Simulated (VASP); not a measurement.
# Nb2Ru (Fmmm) in VASP: further runs

Runs on Nb2Ru. Level: PBEsol. Tasks: single point, relaxation of cell and atoms.

Everything below comes from runs of VASP 6.6.1. Logs are shortened: lines on timing, memory, paths and dates and some standing lists are left out, and cuts for length are marked.

## Step 1: The cell of the first run

Symmetry: Fmmm, No. 69, orthorhombic system. The conventional cell has a = 3.288 Å, b = 4.659 Å, c = 13.244 Å, α = 90.00°, β = 90.00°, γ = 90.00°. Within 3.5 Å of Nb (site symmetry mm2) lie 4 Ru at 2.69 to 3.15 Å and 10 Nb at 2.85 to 3.33 Å. Ru (site symmetry mmm) has 8 Nb at 2.69 to 3.15 Å and 6 Ru at 2.85 to 3.29 Å within 3.5 Å.

## Step 2: Single point, PBEsol

Contents of INCAR:

```
PREC = Accurate
ENCUT = 520
EDIFF = 1E-6
ISMEAR = 0
SIGMA = 0.1
LREAL = F
LASPH = T
NELM = 100
ALGO = Normal
ISIF = 2
LWAVE = F
LCHARG = F
GGA = PS
NBANDS = 27
```

Contents of KPOINTS:

```
Automatic mesh
0
Gamma
  6 6 6
```

Contents of POSCAR:

```
Nb2Ru
1.0
    0.0000000000      2.3296540000      6.6221880000
    1.6437660000      0.0000000000      6.6221880000
    1.6437660000      2.3296540000      0.0000000000
Nb Ru
2 1
Direct
    0.3395950000      0.3395950000      0.6604050000
    0.6604050000      0.6604050000      0.3395950000
    0.0000000000      0.0000000000      0.0000000000
```

Potentials or basis: VASP PAW PBE potentials, release 64 (Nb_sv, Ru_pv).

Launch:

```console
cat potpaw_PBE.64/Nb_sv/POTCAR potpaw_PBE.64/Ru_pv/POTCAR > POTCAR
mpirun -np 1 vasp_std > vasp.out
```

OUTCAR:

```text
PREC = Accurate
   ENCUT = 520
   EDIFF = 1E-6
   ISMEAR = 0
   LREAL = F
   LASPH = T
   NELM = 100
   ISIF = 2
   GGA = PS

 ion  position               nearest neighbor table
   1  0.340  0.340  0.660-   3 2.69   3 2.69   2 2.89   2 2.89   3 3.15   3 3.15
   2  0.660  0.660  0.340-   3 2.69   3 2.69   1 2.89   1 2.89   3 3.15   3 3.15
   3  0.000  0.000  0.000-   2 2.69   2 2.69   1 2.69   1 2.69   1 3.15   2 3.15   2 3.15   1 3.15

  LATTYP: Found a face centered orthorhombic cell.
 ALAT       =     3.2875320000
 B/A-ratio  =     1.4172662046
 C/A-ratio  =     4.0286683141

  Lattice vectors:

 A1 = (   0.0000000000,   2.3296540000,   6.6221880000)
 A2 = (   1.6437660000,   0.0000000000,   6.6221880000)
 A3 = (   1.6437660000,   2.3296540000,   0.0000000000)

Analysis of symmetry for initial positions (statically):
=====================================================================
 Subroutine PRICEL returns:
 Original cell was already a primitive cell.

 Routine SETGRP: Setting up the symmetry group for a
 face centered orthorhombic supercell.

 Subroutine GETGRP returns: Found  8 space group operations
 (whereof  8 operations were pure point group operations)
 out of a pool of  8 trial point group operations.

The static configuration has the point symmetry D_2h.

Analysis of symmetry for dynamics (positions and initial velocities):
=====================================================================
 Subroutine PRICEL returns:
 Original cell was already a primitive cell.

 Routine SETGRP: Setting up the symmetry group for a
 face centered orthorhombic supercell.

 Subroutine GETGRP returns: Found  8 space group operations
 (whereof  8 operations were pure point group operations)
 out of a pool of  8 trial point group operations.

The dynamic configuration has the point symmetry D_2h.

 Subroutine INISYM returns: Found  8 space group operations
 (whereof  8 operations are pure point group operations),
 and found     1 'primitive' translations

----------------------------------------------------------------------------------------

                                     Primitive cell

  volume of cell :      50.7181

  direct lattice vectors                    reciprocal lattice vectors
     0.000000000  2.329654000  6.622188000    -0.304179549  0.214624146  0.075503746
     1.643766000  0.000000000  6.622188000     0.304179549 -0.214624146  0.075503746
     1.643766000  2.329654000  0.000000000     0.304179549  0.214624146 -0.075503746

  length of vectors
     7.020018637  6.823147409  2.851184740     0.379854627  0.379854627  0.379854627

  position of ions in fractional coordinates (direct lattice)
     0.339595000  0.339595000  0.660405000
     0.660405000  0.660405000  0.339595000
     0.000000000  0.000000000  0.000000000

  ion indices of the primitive-cell ions
   primitive index   ion index
                 1           1
                 2           2
                 3           3

----------------------------------------------------------------------------------------

 KPOINTS: Automatic mesh

Automatic generation of k-mesh.
 Grid dimensions read from file:
 generate k-points for:    6    6    6

 Generating k-lattice:

  Cartesian coordinates                     Fractional coordinates (reciprocal lattice)
    -0.050696591  0.035770691  0.012583958     0.166666667  0.000000000  0.000000000
     0.050696591 -0.035770691  0.012583958    -0.000000000  0.166666667 -0.000000000
     0.050696591  0.035770691 -0.012583958     0.000000000  0.000000000  0.166666667

  Length of vectors
     0.063309104  0.063309104  0.063309104

  Shift w.r.t. Gamma in fractional coordinates (k-lattice)
     0.000000000  0.000000000  0.000000000

 Subroutine IBZKPT returns following result:
 ===========================================

 Found     46 irreducible k-points:

 Following reciprocal coordinates:
            Coordinates               Weight
  0.000000  0.000000  0.000000      1.000000
  0.166667  0.000000  0.000000      8.000000
  0.333333  0.000000  0.000000      8.000000
  0.500000  0.000000  0.000000      4.000000
  0.166667  0.166667  0.000000      2.000000
  0.333333  0.166667  0.000000      8.000000
[... 16 lines left out ...]
 -0.166667  0.166667  0.166667      8.000000
  0.500000  0.333333  0.166667      4.000000
 [... further k-points ...]
   k-points           NKPTS =     46   k-points in BZ     NKDIM =     46   number of bands    NBANDS=     27
   number of dos      NEDOS =    301   number of ions     NIONS =      3
   total plane-waves  NPLWV =  69984
   dimension x,y,z NGX =    54 NGY =   54 NGZ =   24
   dimension x,y,z NGXF=   108 NGYF=  108 NGZF=   48
   ions per type =               2   1
   NGX,Y,Z   is equivalent  to a cutoff of  12.79, 13.16, 13.99 a.u.
   NGXF,Y,Z  is equivalent  to a cutoff of  25.58, 26.31, 27.99 a.u.
 SYSTEM =  unknown system
   PREC   = accura    normal or accurate (medium, high low for compatibility)
   ISTART =      0    job   : 0-new  1-cont  2-samecut
   ICHARG =      2    charge: 1-file 2-atom 10-const
   ISPIN  =      1    spin polarized calculation?
   LNONCOLLINEAR =      F non collinear calculations
   LSORBIT =      F    spin-orbit coupling
   LASPH  =      T    aspherical Exc in radial PAW
   ENCUT  =  520.0 eV  38.22 Ry    6.18 a.u.  13.05 12.69  5.30*2*pi/ulx,y,z
   NELM   =    100;   NELMIN=  2; NELMDL= -5     # of ELM steps
   EDIFF  = 0.1E-05   stopping-criterion for ELM
   LREAL  =      F    real-space projection
   EDIFFG = 0.1E-04   stopping-criterion for IOM
   NSW    =      0    number of steps for IOM
   IBRION =     -1    ionic relax: 0-MD 1-quasi-New 2-CG
   NFREE  =      0    steps in history (QN), initial steepest desc. (CG)
   ISIF   =      2    stress and relaxation
   ISYM   =      2    0-nonsym 1-usesym 2-fastsym
   POTIM  = 0.5000    time-step for ionic-motion
   TEBEG  =    0.0;   TEEND  =   0.0 temperature during run
   PSTRESS=    0.0 pullay stress
   NELECT =      40.0000    total number of electrons
   NUPDOWN=      -1.0000    fix difference up-down
   EMIN   =  10.00;   EMAX   =-10.00  energy-range for DOS
   EFERMI =   0.00;   METHOD = LEGACY
   ISMEAR =     0;   SIGMA  =   0.10  broadening in eV -4-tet -1-fermi 0-gaus
   EFERMI_NEDOS =   21; number of points for ismear=-14 and -15
   IALGO  =     38    algorithm
   IMIX   =      4    mixing-type and parameters
     AMIX     =   0.40;   BMIX     =  1.00
     AMIX_MAG =   1.60;   BMIX_MAG =  1.00
  volume/ion in A,a.u.               =      16.91       114.09
  Fermi-wavevector in a.u.,A,eV,Ry     =   1.512541  2.858288 31.127145  2.287781
  Thomas-Fermi vector in A             =   2.622452
   LORBIT       =      0    0 simple, 1 ext, 2 COOP (PROOUT), +10 PAW based schemes
   GGA     = PS    functional components
   LHFCALC =     F    Hartree Fock is set to
   AEXX    =    0.0000 exact exchange contribution
   IVDW    =     0    specifies the selected vdW correction
   LEPSILON=     F    determine dielectric tensor
   LRPA    =     F    only Hartree local field effects (RPA)
 non-spin polarized calculation
 Gauss-broadening in eV      SIGMA  =   0.10
  energy-cutoff  :      520.00
  volume of cell :       50.72
 maximum number of plane-waves:      1380
 NGX is ok and might be reduce to    54
   NGX = 25   NGY = 25   NGZ = 11

 number of electron      40.0000001 magnetization

 Free energy of the ion-electron system (eV)
  ---------------------------------------------------
  ext. energy  EPLUGINS =         0.00000000
  ---------------------------------------------------
  free energy    TOTEN  =       -32.21185014 eV

  energy without entropy =      -32.19563769  energy(sigma->0) =      -32.20374392

 E-fermi :  11.2992     XC(G=0): -12.9685

 val. band max:       11.2939031326   @ k =   0.3333   0.0000   0.0000
 cond. band min:      11.3050772596   @ k =  -0.3333   0.1667  -0.0000
 fundamental gap:      0.0111741270
 Fermi energy:        11.2992477970

 k-point     1 :       0.0000    0.0000    0.0000
  band No.  band energies     occupation
      1     -43.3387      2.00000
      2     -43.2305      2.00000
      3     -31.3582      2.00000
      4     -31.2107      2.00000
      5     -31.0045      2.00000
      6     -19.7631      2.00000
[... 19 lines left out ...]
     26      14.2198      0.00000
     27      14.4087      0.00000

 k-point     2 :       0.1667    0.0000    0.0000
  band No.  band energies     occupation
      1     -43.3002      2.00000
      2     -43.2053      2.00000
      3     -31.3499      2.00000
      4     -31.2566      2.00000
      5     -31.0442      2.00000
      6     -19.6980      2.00000
[... 19 lines left out ...]
     26      14.3603      0.00000
     27      14.8522      0.00000

 k-point     3 :       0.3333    0.0000    0.0000
  band No.  band energies     occupation
      1     -43.2163      2.00000
      2     -43.1602      2.00000
      3     -31.3828      2.00000
      4     -31.3331      2.00000
      5     -31.0860      2.00000
      6     -19.7007      2.00000
[... 19 lines left out ...]
     26      14.7222      0.00000
     27      14.9631      0.00000

 k-point     4 :       0.5000    0.0000    0.0000
  band No.  band energies     occupation
      1     -43.1562      2.00000
      2     -43.1551      2.00000
      3     -31.4544      2.00000
      4     -31.3247      2.00000
      5     -31.0971      2.00000
      6     -19.8967      2.00000
[... 19 lines left out ...]
     26      15.1230      0.00000
     27      15.1864      0.00000
[... 516 lines left out ...]
      4     -31.3170      2.00000
      5     -31.1700      2.00000
      6     -19.8321      2.00000
[... 19 lines left out ...]
     26      15.0130      0.00000
     27      16.7399      0.00000

 k-point    23 :      -0.1667    0.1667    0.1667
  band No.  band energies     occupation
      1     -43.1642      2.00000
      2     -43.1476      2.00000
      3     -31.3922      2.00000
      4     -31.3245      2.00000
      5     -31.1616      2.00000
      6     -19.6954      2.00000
[... 19 lines left out ...]
     26      14.8429      0.00000
     27      15.5641      0.00000

 k-point    24 :       0.5000    0.3333    0.1667
  band No.  band energies     occupation
      1     -43.2827      2.00000
      2     -43.1795      2.00000
      3     -31.3426      2.00000
      4     -31.2513      2.00000
      5     -31.1026      2.00000
      6     -19.6618      2.00000
[... 19 lines left out ...]
     26      13.8146      0.00000
     27      14.8783      0.00000

 [... further k-points ...]
[... 5 lines left out ...]
  --------------------------------------------------------------------------------------
  -------------------------------------------------------------------------------------
  Total       -2.7449714     -3.2338787     -3.2925973      0.0000000      0.0000000      0.0000000
  in kB      -86.7132551   -102.1577664   -104.0126775      0.0000000      0.0000000      0.0000000
  external PRESSURE =     -97.6278997 kB  Pullay stress =       0.0000000 kB

 VOLUME and BASIS-vectors are now :
 -----------------------------------------------------------------------------
  energy-cutoff  :      520.00
  volume of cell :       50.72
      direct lattice vectors                 reciprocal lattice vectors
     0.000000000  2.329654000  6.622188000    -0.304179549  0.214624146  0.075503746
     1.643766000  0.000000000  6.622188000     0.304179549 -0.214624146  0.075503746
     1.643766000  2.329654000  0.000000000     0.304179549  0.214624146 -0.075503746

 POSITION                                       TOTAL-FORCE (eV/Angst)
 -----------------------------------------------------------------------------------
      1.64377      2.32965      4.49772         0.000000      0.000000      0.204194
      1.64377      2.32965      8.74665         0.000000      0.000000     -0.204194
      0.00000      0.00000      0.00000         0.000000      0.000000      0.000000
 -----------------------------------------------------------------------------------
    total drift:                                0.000000      0.000000      0.000000

  FREE ENERGIE OF THE ION-ELECTRON SYSTEM (eV)
  ---------------------------------------------------
  free  energy   TOTEN  =       -32.2118501416 eV

  energy  without entropy=      -32.1956376925  energy(sigma->0) =      -32.20374392
```

It took 76 s on 1 thread of AMD EPYC 9R45 (Zen 5), shared host; peak memory 0.24 GiB.

Results:

```yaml
Free_energy: -32.2119 eV
Pressure: -9.8 GPa
Largest_force: 0.204 eV/Å
Band_gap_on_the_k_mesh: zero (bands 20 and 21 overlap by 1.65 eV)
```

Forces on the atoms (eV/Å):
```
Nb   0.000  0.000  0.204
Nb   0.000  0.000 -0.204
Ru   0.000  0.000  0.000
```

Levels at points of the mesh, in eV from the Fermi level:
```csv
k point,band 17,band 18,band 19,band 20,band 21,band 22,band 23,band 24
"(0.00, 0.00, 0.00)",-1.55,-1.23,-0.72,-0.24,-0.24,0.63,0.87,2.68
"(0.50, 0.00, 0.00)",-1.85,-0.92,-0.46,-0.06,0.42,1.81,2.70,2.88
"(0.50, 0.50, 0.00)",-1.33,-1.09,-0.66,-0.25,-0.24,-0.15,1.14,2.24
"(0.50, 0.00, 0.50)",-3.31,0.56,1.27,1.32,1.48,1.92,2.80,2.83
"(0.00, 0.50, 0.50)",-1.33,-1.29,-0.86,0.05,1.27,1.63,3.96,4.73
```

Caveat: the k points lie up to 0.40 Å⁻¹ apart, too coarse for converged energies and pressures of a metal; the PAW data sets were made with another functional, which shifts forces and pressure a little.

[end of part 1 of 2]
